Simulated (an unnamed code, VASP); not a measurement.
# HfN: VASP beside the unnamed code, part 2 of 2

Aim: how closely do two programs agree when they are given the same cell, functional and k mesh? The structure shown is the end of the unnamed-code relaxation below.

VASP 6.6.1 and the unnamed code.

So far: Starting point; the unnamed code: relaxation, LDA; VASP: single point, LDA, pair 1.

## (4) Differences

Known differences besides the potentials themselves: the two LDA forms differ slightly; the data sets hold 31 valence electrons in the unnamed code (on its PAW soft_1 files) and 15 in VASP; the cutoff is 420 eV in the unnamed code and 600 eV in VASP; VASP's log shows a relativistic correction to its local exchange, the unnamed code's none; the unnamed code's pressure holds a Pulay correction, VASP's none. Total energies have different zeros and are not compared.

Compared:

```
      quantity  unnamed  VASP  difference
pressure (GPa)   -1.26  -2.58       +1.32
```

## (5) the unnamed code: relaxation, LDA

This run makes the geometry at which the two programs are then compared. The cell compared in this pair holds 22.49 Å³, against 22.40 Å³ for the pair before.

The structure compared here is the end of the unnamed-code relaxation.

Contents of input.yaml:

```yaml
crystal:
  lattice:
    - [0.0277038033, 2.251046841, 2.2320653228]
    - [2.251046841, 0.0277038033, 2.2320653228]
    - [2.2787506443, 2.2787506443, 0.0]
  atoms:
    - { symbol: "N", position: [0.5, 0.5, 0.5] }
    - { symbol: Hf, position: [0.0, 0.0, 0.0] }
  conventional_axes: [[0, 0, 1], [1, -1, 0], [1, 1, -1]]
kpoints:
  mp_grid: { grid: [16, 16, 16] }
hamiltonian:
  xc: lda
  pseudopotentials: { kind: paw, paw: { folder: soft_1 }, xc_functional: pbe }
scf:
  occupations: { method: methfessel_paxton, width: 0.2 }
output:
  forces: true
  stress: true
  eigenvalues: true
relax:
  adjacent_minimum: "off"
  f_tol: 0.001
  max_steps: 60
  cell: { stress_tol: 0.01, fix: [a, angles] }
```

Command:

```console
> dft run input.yaml --threads 4 --pin off --max-ram 10240MiB --backend cpu --events-out ev --progress --plain --runs-dir out
```

Numbers of over 12 decimals in the logs are rounded to 6 here.

What it wrote:

```text
[...]
Crystal: 2 atoms, lattice volume = 22.617 Å³
Basis set: ecut = 420 eV, 435 PW (Γ)
Bands: 20, of which v1, the nominal top of the filled ones, is band 16 counted from 1 (15 counted from 0)
Symmetry: 8 space group operations
[...]
k-points: 621 of 4096
[...]
k-point 620: bands = [... 12 lower, 17.0535, 18.3788, 18.6383, 18.8578, 26.5060, 27.9863, 28.0131, 28.2513]
--- Relaxed structure (6 steps of the walk, 6 accepted, 2 SCFs on fresh bases) ---
[...]
cell:  # Å, volume = 22.4908 Å³
    - [0.032820, 2.245931, 2.229849]
    - [2.245931, 0.032820, 2.229849]
    - [2.2787506443, 2.2787506443, 0.0]
  atoms:
    - { symbol: N, position: [0.500000, 0.500000, 0.5] }
    - { symbol: Hf, position: [0, 0, 0] }
[key lines of the parts left out:]
SCF converged after 6 iterations
Free energy (F): -15855.267365 eV
Fermi energy:    22.342873 eV
P = ⅓ Tr σ = -2.4705 GPa (-24.705 kbar)
```

It took 40 s on 4 threads of Arm Neoverse V1, shared host; peak memory 0.56 GiB.

## (6) VASP: single point, LDA, pair 2

The same cell, functional (in two slightly different forms), mesh and smearing now go to VASP, with its own data sets.

Contents of INCAR:

```
SYSTEM = HfN
PREC = Accurate
ENCUT = 600
EDIFF = 1E-06
NELM = 120
ISMEAR = 1
SIGMA = 0.2
LREAL = .FALSE.
ALGO = Normal
GGA = CA
NBANDS = 13
LASPH = .TRUE.
LORBIT = 11
LWAVE = .FALSE.
LCHARG = .FALSE.
ISIF = 2
GGA_COMPAT = .FALSE.
KPAR = 2
```

Contents of POSCAR:

```
HfN
1.0
    0.0328199603      2.2459306840      2.2298485746
    2.2459306840      0.0328199603      2.2298485746
    2.2787506443      2.2787506443      0.0000000000
N Hf
1 1
Direct
    0.5000000000      0.5000000000      0.5000000000
    0.0000000000      0.0000000000      0.0000000000
```

Contents of KPOINTS:

```
Automatic mesh
0
Gamma
16 16 16
0 0 0
```

The projector-augmented-wave data sets are N and Hf_pv (LDA family, release 64).

Command:

```console
> mpirun -np 2 vasp_std
```

What it wrote:

```text
[... set-up lines as in an earlier step ...]
 entering main loop
       N       E                     dE             d eps       ncg     rms          rms(c)
DAV:   1     0.408062982971E+02    0.40806E+02   -0.86508E+03 16154   0.122E+03
DAV:   2    -0.246960018565E+02   -0.65502E+02   -0.61345E+02 21090   0.252E+02
DAV:   3    -0.268328757131E+02   -0.21369E+01   -0.21212E+01 19790   0.361E+01
DAV:   4    -0.268427480827E+02   -0.98724E-02   -0.98625E-02 17725   0.284E+00
[...]
DAV:  10    -0.238596284091E+02    0.27483E-03   -0.15326E-03 19239   0.358E-01    0.299E-01
DAV:  11    -0.238595932448E+02    0.35164E-04   -0.11530E-04 18634   0.105E-01    0.175E-02
DAV:  12    -0.238595935073E+02   -0.26249E-06   -0.70855E-06 19939   0.244E-02
   1 F= -.23859594E+02 E0= -.23859585E+02  d E =-.256738E-04
```

From OUTCAR (step 6):

```text
  Total       -0.7078850     -0.7078850     -0.1844179     -0.5280976      0.0000000      0.0000000
  in kB      -50.4275620    -50.4275620    -13.1373642    -37.6200580      0.0000000      0.0000000
  external PRESSURE =     -37.9974961 kB  Pullay stress =       0.0000000 kB

 POSITION                                       TOTAL-FORCE (eV/Angst)
 -----------------------------------------------------------------------------------
      2.27875      2.27875      2.22985         0.000000     -0.000000      0.000000
      0.00000      0.00000      0.00000        -0.000000      0.000000     -0.000000
 -----------------------------------------------------------------------------------
    total drift:                                0.000000      0.000000      0.000000

  FREE ENERGIE OF THE ION-ELECTRON SYSTEM (eV)
  ---------------------------------------------------
  free  energy   TOTEN  =       -23.8595935073 eV

  energy  without entropy=      -23.8595678334  energy(sigma->0) =      -23.85958495

[... 1 part as in an earlier step ...]

[... 2 further parts left out ...]
[key lines of the parts left out:]
E-fermi :   8.4106
```

The run ends at a pressure of -3.80 GPa.

## (7) Side by side

What differs besides the data sets and the points named for the pairs above, as far as they apply: the data sets hold 31 valence electrons in the unnamed code (on its PAW soft_1 files) and 15 in VASP. Total energies have different zeros and are not compared.

The two programs side by side:

```
      quantity  unnamed  VASP  difference
pressure (GPa)   -2.47  -3.80       +1.33
```

## (8) Outcome

| Quantity | Value |
| --- | --- |
| difference in pressure (single point, LDA, pair 1) | 1.3 GPa |
| difference in pressure (single point, LDA, pair 2) | 1.3 GPa |

**Reading.** The difference in pressure is 1.3 GPa (single point, LDA, pair 2), beyond the 1 GPa picked in this series as the mark of a large difference. The data sets hold unlike numbers of valence electrons (31 in the unnamed code and 15 in VASP), so part of the differences may come from the potentials. What causes the difference of the single point, LDA, pair 1 pair stays open here. What causes the difference of the single point, LDA, pair 2 pair stays open here. Such differences can come from data sets, numerical settings and the points named under the comparisons, not from the functional's error against experiment.

[Lines on the potential files, build, host, timing and source positions are cut from VASP's logs without a mark.]

[Logs are printed without paths, hosts, clocks, repeated set-up lines and the standing remarks that a program may print on its own settings, such as how far it seeks lower states.]

[Hosts, paths, dates, database ids (printed as entryN), source tags and the programs' standing remarks are cut or masked in the printed files.]

[VASP runs that did not converge can be left out without a line of their own.]
